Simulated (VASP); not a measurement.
# YIn (P4/mmm) in VASP: notebook, part 2 of 2

VASP 6.6.1. The steps go on from the part before.

**4. Single point, r2SCAN (strain +0.0100 x Voigt [0, 1, 0, 0, 0, 0])**

File POSCAR:

```
YIn
1.0
    3.8100000000      0.0000000000      0.0000000000
    0.0000000000      3.8481000000      0.0000000000
    0.0000000000      0.0000000000      3.8100000000
Y In
1 1
Direct
    0.5000000000      0.5000000000      0.5000000000
    0.0000000000      0.0000000000      0.0000000000
```

File INCAR.step1:

```
PREC     = Accurate       # precision mode
ENCUT    = 520            # plane-wave cutoff, eV
ISMEAR   = 0              # smearing method
SIGMA    = 0.15           # smearing width, eV
LREAL    = F              # projectors in reciprocal space
LASPH    = T              # aspherical terms in the spheres
NELM     = 60             # most SCF steps
NBANDS   = 19             # bands
GGA      = PE             # functional
ALGO     = Normal         # electronic algorithm
EDIFF    = 1E-4           # SCF threshold, eV
LWAVE    = T              # write WAVECAR
LCHARG   = F              # write CHGCAR
```

File INCAR.step2:

```
PREC     = Accurate       # precision mode
ENCUT    = 520            # plane-wave cutoff, eV
EDIFF    = 1E-7           # SCF threshold, eV
ISMEAR   = 0              # smearing method
SIGMA    = 0.15           # smearing width, eV
LREAL    = F              # projectors in reciprocal space
LASPH    = T              # aspherical terms in the spheres
NELM     = 60             # most SCF steps
ALGO     = Normal         # electronic algorithm
ISIF     = 2              # what is computed and relaxed
LWAVE    = F              # write WAVECAR
LCHARG   = F              # write CHGCAR
METAGGA  = R2SCAN         # meta-GGA
LMIXTAU  = T            
NBANDS   = 19             # bands
ISTART   = 1
```

File KPOINTS:

```
regular mesh
0
Gamma
  12 12 12
```

Potentials or basis: VASP PAW PBE potentials, release 64 (Y_sv, In_d).

Run with:

```console
> cat potpaw_PBE.64/Y_sv/POTCAR potpaw_PBE.64/In_d/POTCAR > POTCAR
> cp INCAR.step1 INCAR
> mpirun -np 1 vasp_std > vasp.out
> cp INCAR.step2 INCAR
> mpirun -np 1 vasp_std > vasp.out
```

OUTCAR:

```text
PREC = Accurate
   ENCUT = 520
   EDIFF = 1E-7
   ISMEAR = 0
   LREAL = F
   LASPH = T
   NELM = 60
   ISIF = 2
   METAGGA = R2SCAN
   ISTART = 1

 ion  position               nearest neighbor table
   1  0.500  0.500  0.500-   2 3.31   2 3.31   2 3.31   2 3.31   2 3.31   2 3.31   2 3.31   2 3.31

   2  0.000  0.000  0.000-   1 3.31   1 3.31   1 3.31   1 3.31   1 3.31   1 3.31   1 3.31   1 3.31

  LATTYP: Found a simple tetragonal cell.
 ALAT       =     3.8100000000
 C/A-ratio  =     1.0100000000

  Lattice vectors:

 A1 = (  -3.8100000000,   0.0000000000,   0.0000000000)
 A2 = (   0.0000000000,   0.0000000000,   3.8100000000)
 A3 = (   0.0000000000,   3.8481000000,   0.0000000000)

Analysis of symmetry for initial positions (statically):
=====================================================================
 Subroutine PRICEL returns:
 Original cell was already a primitive cell.

 Routine SETGRP: Setting up the symmetry group for a
 simple tetragonal supercell.

 Subroutine GETGRP returns: Found 16 space group operations
 (whereof 16 operations were pure point group operations)
 out of a pool of 16 trial point group operations.

The static configuration has the point symmetry D_4h.

Analysis of symmetry for dynamics (positions and initial velocities):
=====================================================================
 Subroutine PRICEL returns:
 Original cell was already a primitive cell.

 Routine SETGRP: Setting up the symmetry group for a
 simple tetragonal supercell.

 Subroutine GETGRP returns: Found 16 space group operations
 (whereof 16 operations were pure point group operations)
 out of a pool of 16 trial point group operations.

The dynamic configuration has the point symmetry D_4h.

 Subroutine INISYM returns: Found 16 space group operations
 (whereof 16 operations are pure point group operations),
 and found     1 'primitive' translations

----------------------------------------------------------------------------------------

                                     Primitive cell

  volume of cell :      55.8594

  direct lattice vectors                    reciprocal lattice vectors
     3.810000000  0.000000000  0.000000000     0.262467192  0.000000000  0.000000000
     0.000000000  3.848100000  0.000000000     0.000000000  0.259868507  0.000000000
     0.000000000  0.000000000  3.810000000     0.000000000  0.000000000  0.262467192

  length of vectors
     3.810000000  3.848100000  3.810000000     0.262467192  0.259868507  0.262467192

  position of ions in fractional coordinates (direct lattice)
     0.500000000  0.500000000  0.500000000
     0.000000000  0.000000000  0.000000000

  ion indices of the primitive-cell ions
   primitive index   ion index
                 1           1
                 2           2

----------------------------------------------------------------------------------------

 KPOINTS: regular mesh

Automatic generation of k-mesh.
 Grid dimensions read from file:
 generate k-points for:   12   12   12

 Generating k-lattice:

  Cartesian coordinates                     Fractional coordinates (reciprocal lattice)
     0.021872266  0.000000000  0.000000000     0.083333333  0.000000000  0.000000000
     0.000000000  0.021655709  0.000000000     0.000000000  0.083333333  0.000000000
     0.000000000  0.000000000  0.021872266     0.000000000  0.000000000  0.083333333

  Length of vectors
     0.021872266  0.021655709  0.021872266

  Shift w.r.t. Gamma in fractional coordinates (k-lattice)
     0.000000000  0.000000000  0.000000000

 Subroutine IBZKPT returns following result:
 ===========================================

 Found    196 irreducible k-points:

 Following reciprocal coordinates:
            Coordinates               Weight
  0.000000  0.000000  0.000000      1.000000
  0.083333  0.000000  0.000000      4.000000
  0.166667  0.000000  0.000000      4.000000
  0.250000  0.000000  0.000000      4.000000
  0.333333  0.000000  0.000000      4.000000
  0.416667  0.000000  0.000000      4.000000
[... 16 lines left out ...]
  0.083333  0.250000  0.000000      8.000000
  0.166667  0.250000  0.000000      8.000000
 [... further k-points ...]
   k-points           NKPTS =    196   k-points in BZ     NKDIM =    196   number of bands    NBANDS=     19
   number of dos      NEDOS =    301   number of ions     NIONS =      2
   total plane-waves  NPLWV =  23520
   dimension x,y,z NGX =    28 NGY =   30 NGZ =   28
   dimension x,y,z NGXF=    56 NGYF=   60 NGZF=   56
   ions per type =               1   1
   NGX,Y,Z   is equivalent  to a cutoff of  12.22, 12.96, 12.22 a.u.
   NGXF,Y,Z  is equivalent  to a cutoff of  24.44, 25.92, 24.44 a.u.
 SYSTEM =  unknown system
   PREC   = accura    normal or accurate (medium, high low for compatibility)
   ISTART =      1    job   : 0-new  1-cont  2-samecut
   ICHARG =      0    charge: 1-file 2-atom 10-const
   ISPIN  =      1    spin polarized calculation?
   LNONCOLLINEAR =      F non collinear calculations
   LSORBIT =      F    spin-orbit coupling
   LASPH  =      T    aspherical Exc in radial PAW
   ENCUT  =  520.0 eV  38.22 Ry    6.18 a.u.   7.08  7.15  7.08*2*pi/ulx,y,z
   NELM   =     60;   NELMIN=  2; NELMDL=  0     # of ELM steps
   EDIFF  = 0.1E-06   stopping-criterion for ELM
   LREAL  =      F    real-space projection
   EDIFFG = 0.1E-05   stopping-criterion for IOM
   NSW    =      0    number of steps for IOM
   IBRION =     -1    ionic relax: 0-MD 1-quasi-New 2-CG
   NFREE  =      0    steps in history (QN), initial steepest desc. (CG)
   ISIF   =      2    stress and relaxation
   ISYM   =      2    0-nonsym 1-usesym 2-fastsym
   POTIM  = 0.5000    time-step for ionic-motion
   TEBEG  =    0.0;   TEEND  =   0.0 temperature during run
   PSTRESS=    0.0 pullay stress
   NELECT =      24.0000    total number of electrons
   NUPDOWN=      -1.0000    fix difference up-down
   EMIN   =  10.00;   EMAX   =-10.00  energy-range for DOS
   EFERMI =   0.00;   METHOD = LEGACY
   ISMEAR =     0;   SIGMA  =   0.15  broadening in eV -4-tet -1-fermi 0-gaus
   EFERMI_NEDOS =   21; number of points for ismear=-14 and -15
   IALGO  =     38    algorithm
   IMIX   =      4    mixing-type and parameters
     AMIX     =   0.40;   BMIX     =  1.00
     AMIX_MAG =   1.60;   BMIX_MAG =  1.00
  volume/ion in A,a.u.               =      27.93       188.48
  Fermi-wavevector in a.u.,A,eV,Ry     =   1.235321  2.334418 20.762734  1.526018
  Thomas-Fermi vector in A             =   2.369975
   LORBIT       =      0    0 simple, 1 ext, 2 COOP (PROOUT), +10 PAW based schemes
   METAGGA = R2SCAN    functional components
   LHFCALC =     F    Hartree Fock is set to
   AEXX    =    0.0000 exact exchange contribution
   IVDW    =     0    specifies the selected vdW correction
   LEPSILON=     F    determine dielectric tensor
   LRPA    =     F    only Hartree local field effects (RPA)
 non-spin polarized calculation
 Gauss-broadening in eV      SIGMA  =   0.15
  energy-cutoff  :      520.00
  volume of cell :       55.86
 maximum number of plane-waves:      1520
   NGX = 15   NGY = 15   NGZ = 15

 number of electron      23.9999989 magnetization

 Free energy of the ion-electron system (eV)
  ---------------------------------------------------
  ext. energy  EPLUGINS =         0.00000000
  ---------------------------------------------------
  free energy    TOTEN  =       -44.07166062 eV

  energy without entropy =      -44.06017980  energy(sigma->0) =      -44.06592021

 E-fermi :   5.6831     XC(G=0): -10.7978

 val. band max:        5.6533195076   @ k =   0.0833   0.3333   0.0833
 cond. band min:       5.6866798993   @ k =   0.3333   0.0833   0.0000
 fundamental gap:      0.0333603917
 Fermi energy:         5.6831215098

 k-point     1 :       0.0000    0.0000    0.0000
  band No.  band energies     occupation
      1     -39.1360      2.00000
      2     -18.3929      2.00000
      3     -18.3812      2.00000
      4     -18.3812      2.00000
      5      -9.2826      2.00000
      6      -9.2774      2.00000
[... 11 lines left out ...]
     18       9.2293      0.00000
     19      12.3453      0.00000
[... 485 lines left out ...]
 k-point    24 :       0.1667    0.2500    0.0000
  band No.  band energies     occupation
      1     -39.1284      2.00000
      2     -18.4758      2.00000
      3     -18.4211      2.00000
      4     -18.3708      2.00000
      5      -9.2567      2.00000
      6      -9.2238      2.00000
[... 11 lines left out ...]
     18      11.9878      0.00000
     19      13.6902      0.00000

 [... further k-points ...]

------------------------ aborting loop because EDIFF is reached ----------------------------------------

  FORCE on cell =-STRESS in cart. coord.  units (eV):
  Direction    XX          YY          ZZ          XY          YZ          ZX
  --------------------------------------------------------------------------------------
  -------------------------------------------------------------------------------------
  Total       -1.0002972     -1.0405219     -1.0002972      0.0000000      0.0000000      0.0000000
  in kB      -28.6908453    -29.8445813    -28.6908453      0.0000000      0.0000000      0.0000000
  external PRESSURE =     -29.0754240 kB  Pullay stress =       0.0000000 kB

 VOLUME and BASIS-vectors are now :
 -----------------------------------------------------------------------------
  energy-cutoff  :      520.00
  volume of cell :       55.86
      direct lattice vectors                 reciprocal lattice vectors
     3.810000000  0.000000000  0.000000000     0.262467192  0.000000000  0.000000000
     0.000000000  3.848100000  0.000000000     0.000000000  0.259868507  0.000000000
     0.000000000  0.000000000  3.810000000     0.000000000  0.000000000  0.262467192

 POSITION                                       TOTAL-FORCE (eV/Angst)
 -----------------------------------------------------------------------------------
      1.90500      1.92405      1.90500         0.000000      0.000000      0.000000
      0.00000      0.00000      0.00000         0.000000      0.000000      0.000000
 -----------------------------------------------------------------------------------
    total drift:                               -0.000000      0.000000      0.000000

  FREE ENERGIE OF THE ION-ELECTRON SYSTEM (eV)
  ---------------------------------------------------
  free  energy   TOTEN  =       -44.0716606185 eV

  energy  without entropy=      -44.0601797955  energy(sigma->0) =      -44.06592021
```

It took 4 min on 1 thread of Intel Xeon 6975P-C (Granite Rapids), shared host; peak memory 0.36 GiB.

Results:

```yaml
Free_energy: -44.0717 eV
Pressure: -2.9 GPa
Band_gap_on_the_k_mesh: zero (bands 12 and 13 overlap by 2.89 eV)
```

Caveat: the cell differs from its parent crystal (strain +0.0100 x Voigt [0, 1, 0, 0, 0, 0]); the PAW data sets were made with another functional, which shifts forces and pressure a little; spin-orbit coupling is left out, which moves the levels of the heavy elements.

**5. The runs side by side**

| cell | gap on the mesh (eV) | pressure (GPa) |
| --- | --- | --- |
| a = 3.810, b = 3.791 Å, 2 atoms | none | -2.1 |
| a = 3.810, b = 3.829 Å, 2 atoms | none | -2.7 |
| a = 3.810, b = 3.848 Å, 2 atoms | none | -2.9 |

Alike in all rows: task single point; level r2SCAN; potentials or basis VASP PAW PBE potentials, release 64 (Y_sv, In_d); no spin polarisation; k mesh 12 × 12 × 12; cutoff (eV) 520; smearing gaussian 0.15 eV.

Caveats: the PAW data sets were made with another functional, which shifts forces and pressure a little; spin-orbit coupling is left out, which moves the levels of the heavy elements.

Total energies depend on the potentials used, so only differences within one code and one set of settings carry meaning.

The gap in the log of VASP goes by the Fermi energy; the results here count the filled bands.